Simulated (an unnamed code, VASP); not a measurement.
# FeSi2 (Linzhiite): VASP beside the unnamed code, part 2 of 2

Aim: how closely do two programs agree when they are given the same cell, functional and k mesh? The cell is taken from a series of runs on this material, whose earlier steps may have relaxed, scaled, displaced or heated it; both programs get it as it stands.

VASP 6.6.1 and the unnamed code.

So far: Set-up; VASP: zone-centre phonons, PBEsol.

### Step 3. The unnamed code: zone-centre phonons, PBEsol

Level of this step: the unnamed code beside VASP: Kohn-Sham DFT, plane waves, PBEsol (unnamed code).

The unnamed code runs on its PAW soft_1 files.

The same cell, functional, mesh and smearing now go to the unnamed code, which takes its cutoff from its data sets.

The input, input.yaml:

```yaml
crystal:
  lattice:
    - [2.6960212853, 0.0, 0.0]
    - [0.0, 2.6960212853, 0.0]
    - [0.0, 0.0, 5.1313333413]
  atoms:
    - { symbol: Si, position: [0.5, 0.5, 0.2713377648] }
    - { symbol: Si, position: [0.5, 0.5, 0.7286622352] }
    - { symbol: Fe, position: [0.0, 0.0, 0.0] }
kpoints:
  mp_grid: { grid: [16, 16, 8] }
hamiltonian:
  xc: pbesol
  pseudopotentials: { kind: paw, paw: { folder: soft_1 }, xc_functional: pbe }
scf:
  occupations: { method: methfessel_paxton, width: 0.2 }
output:
  eigenvalues: true
phonons:
  method: dfpt
```

On the command line:

```bash
$ dft run input.yaml --threads 4 --pin off --max-ram 10240MiB --backend cpu --events-out ev --progress --plain --runs-dir out
```

Numbers of over 12 decimals in the logs are rounded to 6 here.

Output:

```text
zone centre: on kpoints.mp_grid the ground state, and the responses unless they are solved on pairs of k-points, stand on 405 of the mesh's 2048 k-points, reduced under 4 symmetry operations, with k and −k counted as one. Each operation leaves every solved displacement unchanged or reverses it
Engine: dft, x86_64-unknown-linux-gnu
Pseudopotentials: kind: paw
Pseudopotential: Si, paw, valence charge 4, recommended cutoff 420 eV (normal), soft_1/Si.paw
Pseudopotential: Fe, paw, valence charge 16, recommended cutoff 420 eV (normal), soft_1/Fe.paw
Functional definition: PBEsol
  exchange = pbesol_x
  correlation = pbesol_c
Crystal: 3 atoms, lattice volume = 37.297 Å³
Basis set: ecut = 420 eV, 757 PW (Γ), exchange–correlation on 40×40×72 points (8 copies of the dense FFT grid, shifted against one another)
Bands: 16, of which v1, the nominal top of the filled ones, is band 12 counted from 1 (11 counted from 0)
Symmetry: 16 space group operations
k-points: 405 of 2048 (irreducible under 4 space group operations, time reversal used)
Non-local potential: Si, projectors of the file, l = 0: 2, l = 1: 2, l = 2: 1
Non-local potential: Fe, projectors of the file, l = 0: 3, l = 1: 2, l = 2: 3, l = 3: 1
PAW form: soft (Blöchl's): semilocal exchange-correlation on the pseudo side does not see the compensation charge
PAW frozen core: Si, regenerated for the run's functional, and the local potential with it (the file was generated under x = pbe(κ = 0.804, μ = 0.219515), c = pbe(β = 0.066725))
PAW frozen core: Fe, regenerated for the run's functional, and the local potential with it (the file was generated under x = pbe(κ = 0.804, μ = 0.219515), c = pbe(β = 0.066725))
PAW one-centre angular grid: Si, 110 points (default); XC on 64 Gauss nodes
PAW one-centre angular grid: Fe, 590 points (default); XC on 64 Gauss nodes
Initial density: superposition of atomic densities (chi_scale 0.1, normalization cell, long waves kept (reshape's long-wave potential 0.00 eV rms))
Initial wavefunctions: pseudopotential atomic-orbital guess
Functional: x = pbesol(κ = 0.804, μ = 0.123457), c = pbesol(β = 0.046)
SCF iter   1: F=—  HF=-5695.028830 eV  |F-HF|=—  |Δ(HF+E_count)|=         —  Δρ=1.24e-1  dr2=1.24e1  ethr=3.10e-3  ⟨swp⟩=5.1  Hψ=34337  notcnv=0
preconditioner: auto → none  [metal: Δε(μ)=0.026 eV  Ē_g=7.960 eV  σ=0.200 eV  W_gap=0.11  n_scr=8 (ndim 8)  ℏωp=24.3 eV  f_vac=0.000  D(μ)=1.79/eV (n_scr^D=16)  sad-step TF]
SCF iter   2: F=—  HF=-5694.771886 eV  |F-HF|=—  |Δ(HF+E_count)|=   2.57e-1  S|Δr|=    0.00e0  Δρ=1.40e-1  dr2=1.28e1  ethr=3.10e-3  ⟨swp⟩=2.0  Hψ=11106  notcnv=0
SCF iter   3: F=—  HF=-5693.551091 eV  |F-HF|=—  |Δ(HF+E_count)|=    1.22e0  S|Δr|=    0.00e0  Δρ=5.89e-2  dr2=1.42e0  ethr=3.10e-3  ⟨swp⟩=3.0  Hψ=11855  notcnv=0
SCF iter   4: F=—  HF=-5693.395842 eV  |F-HF|=—  |Δ(HF+E_count)|=   1.55e-1  S|Δr|=    0.00e0  Δρ=1.20e-2  dr2=1.24e-1  ethr=3.10e-3  ⟨swp⟩=2.5  Hψ=13159  notcnv=0
SCF iter   5: F=—  HF=-5693.355396 eV  |F-HF|=—  |Δ(HF+E_count)|=   4.04e-2  S|Δr|=    0.00e0  Δρ=3.19e-3  dr2=2.10e-3  ethr=5.15e-4  ⟨swp⟩=2.0  Hψ=10752  notcnv=0
SCF iter   6: F=—  HF=-5693.355315 eV  |F-HF|=—  |Δ(HF+E_count)|=   8.05e-5  S|Δr|=    0.00e0  Δρ=5.81e-4  dr2=3.95e-5  ethr=8.73e-6  ⟨swp⟩=2.3  Hψ=9940  notcnv=0
SCF iter   7: F=—  HF=-5693.355304 eV  |F-HF|=—  |Δ(HF+E_count)|=   1.15e-5  S|Δr|=    0.00e0  Δρ=1.13e-4  dr2=2.39e-6  ethr=1.65e-7  ⟨swp⟩=2.0  Hψ=11234  notcnv=0
SCF iter   8: F=—  HF=-5693.355308 eV  |F-HF|=—  |Δ(HF+E_count)|=   4.21e-6  S|Δr|=    0.00e0  Δρ=1.79e-5  dr2=6.66e-8  ethr=9.95e-9  ⟨swp⟩=2.2  Hψ=9341  notcnv=0
SCF iter   9: F=—  HF=-5693.355308 eV  |F-HF|=—  |Δ(HF+E_count)|=   1.30e-8  S|Δr|=    0.00e0  Δρ=1.72e-6  dr2=4.00e-10  ethr=2.78e-10  ⟨swp⟩=2.3  Hψ=10209  notcnv=0
SCF iter  10: F=-5693.355308 eV  HF=-5693.355308 eV  |F-HF|=9.09e-13  |Δ(HF+E_count)|=  1.20e-10  S|Δr|=    0.00e0  Δρ=1.33e-7  dr2=2.61e-12  ethr=1.00e-12  ⟨swp⟩=4.6  Hψ=33668  notcnv=0
the search or the solves at the SCF's close seem to have found levels that the self-consistency loop had missed (the run counts 1). By its estimate they hold under 1e-12 electrons; where the run keeps them, the occupations were computed again with them
SCF 1 converged in 10 iterations: F = -5693.355308 eV  dr2 = 2.61e-12
  greatest PAW one-centre occupation: 1.000 electrons in one spin orbital (limit 2), on the Fe atom at site 2 (counted from 0), in its partial waves of l = 1
DFPT response loops at Γ: preconditioner auto → Kerker (q_TF=auto, 2.535 Å⁻¹) (partly filled bands, converged f_vac=0.000); β = 1.00, the filter's whole step (`scf.mixing.beta` (0.50) is not read by the response loops under this deck's `scf.mixing.preconditioner`; to damp them name `kerker` or `kerker_dos`, under which they read `scf.mixing.beta`, and type it under 1.00, their step now; both keys bind the ground state too); Broyden in place of MSR1
SCF converged after 10 iterations
Stability not checked: this state was not tested for a lower state beside it, because cold or Methfessel-Paxton smearing, or corrected tetrahedra, fill the levels in a way that the test cannot read (fill_not_monotonic; see scf.lower_state_search)
Free energy (F): -5693.355308 eV
Harris-Foulkes:  -5693.355308 eV  (|F-HF|=9.09e-13)
Internal energy: -5693.356275 eV  (E = F + TS)
E sigma→0 (E₀):  -5693.355550 eV
Entropy (-TS):   0.000968 eV (0.323 meV/atom)
Fermi energy:    14.054096 eV
Step filling:    the computed levels leave a gap of 0.0000 eV = 0.0 smearing widths at the electron count; against every level under it full and every level over it empty, smearing changes F+E_penalty+E_count by +0.761 meV and its σ→0 estimate by +0.519 meV
--- Per-component energies (eV) ---
  E_band       = -228.812629
  E_kinetic    = 425.499673
  E_local      = -3566.288298  (includes V_loc(G=0)·N_el)
  E_nonlocal   = 333.589409
  E_hartree    = 1575.611179
  E_xc         = -227.100994
  E_vxc        = -244.549293  (∫ρ·V_xc dr)
  E_paw        = -2346.183660  (= ΣΔE_a)
  E_vpaw       = -328.285629  (= ΣTr[D̂ρ^β])
  E_aug_tail   = -0.000832  (compensation charges beyond the density's cutoff)
  E_ewald      = -1888.725075
  E_core_change = 0.242323  (= ΣΔE_core)
  E_smearing   = 0.000968  (= −TS)
  E_closure    = 0.000000  (closes the sum)
  Σ components = -5693.355308   (vs F -5693.355308, Δ=0.00e0)
--- Band table (eV; the first three rows and the last of 405) ---
  k-point 0: bands = [... 8 lower, 12.4189, 12.5468, 12.5468, 13.4135, 18.4993, 18.4993, 20.5245, 21.1629]
  k-point 1: bands = [... 8 lower, 12.3817, 12.5399, 12.5399, 13.4136, 18.5994, 18.5994, 19.5259, 20.9850]
  k-point 2: bands = [... 8 lower, 12.2464, 12.5235, 12.5235, 13.4138, 18.0896, 18.8880, 18.8880, 20.6870]
  k-point 404: bands = [... 8 lower, 10.7487, 10.7487, 12.2761, 14.2063, 14.4438, 14.4438, 15.2199, 16.8057]
--- Phonons (Γ-DFPT): 4 representative perturbations + reference, on 405 of 2048 k-points (Σ response iterations 15) ---
  k mesh reduced under 4 symmetry operations, with k and −k counted as one. Each operation leaves every solved displacement unchanged or reverses it
  ASR residual: 3.075e-5 → 0.000e0 eV/Å²; symmetrization residual: 7.977e-6 eV/Å²
  ASR residual per site (eV/Å²): 3.08e-5 3.08e-5 2.04e-5
  Γ frequencies (cm⁻¹): 0.00 0.00 0.00 222.91 222.91 278.99 278.99 351.34 542.83
  non-analytic LO–TO correction: not included (Born effective charges unavailable; polar crystals: no LO–TO splitting at Γ)
```

It took 17 s on 4 threads of Intel Xeon Platinum 8581C at 2.10GHz (Emerald Rapids), shared host; peak memory 1.1 GiB.

### Step 4. Differences

Known differences besides the potentials themselves: the data sets hold 24 valence electrons in the unnamed code (on its PAW soft_1 files) and 16 in VASP; the cutoff is 420 eV in the unnamed code and 600 eV in VASP; the unnamed code makes its cores anew for this functional, VASP keeps those of its PBE data sets. Total energies have different zeros and are not compared.

Compared:

| quantity | unnamed code | VASP | difference |
| --- | --- | --- | --- |
| optical mode 1 to 2 (cm⁻¹) | 222.9 | 224.7 | -0.78 % |
| optical mode 3 to 4 (cm⁻¹) | 279.0 | 283.8 | -1.70 % |
| optical mode 5 (cm⁻¹) | 351.3 | 354.7 | -0.96 % |
| optical mode 6 (cm⁻¹) | 542.8 | 543.6 | -0.14 % |

Modes are paired by rising frequency, not by their patterns, so a pair may set unlike modes beside each other; they are those without the splitting of longitudinal modes.

### Step 5. Summary of results

```yaml
r_m_s_difference_of_the_optical_zone_centre_modes_each_program_s_sorted_by_frequency_zone_centre_phonons_pbesol: 3.3 cm⁻¹
difference_in_optical_mode_3_to_4_zone_centre_phonons_pbesol: -1.7 %
```

In words: The r.m.s. difference of the optical zone-centre modes, each program's sorted by frequency is 3.3 cm⁻¹ (zone-centre phonons, PBEsol). The data sets hold unlike numbers of valence electrons (24 in the unnamed code and 16 in VASP), so part of the differences may come from the potentials. Among the rows given in per cent, the largest difference of the zone-centre phonons, PBEsol pair is in optical mode 3 to 4, -1.7 %. Such differences can come from data sets, numerical settings and the points named under the comparisons, not from the functional's error against experiment.

[Lines on the potential files, build, host, timing and source positions are cut from VASP's logs without a mark.]

[Logs are printed without paths, hosts, clocks, repeated set-up lines and the standing remarks that a program may print on its own settings, such as how far it seeks lower states.]

[Hosts, paths, dates, database ids (printed as entryN), source tags and the programs' standing remarks are cut or masked in the printed files.]

[VASP runs that did not converge can be left out without a line of their own.]
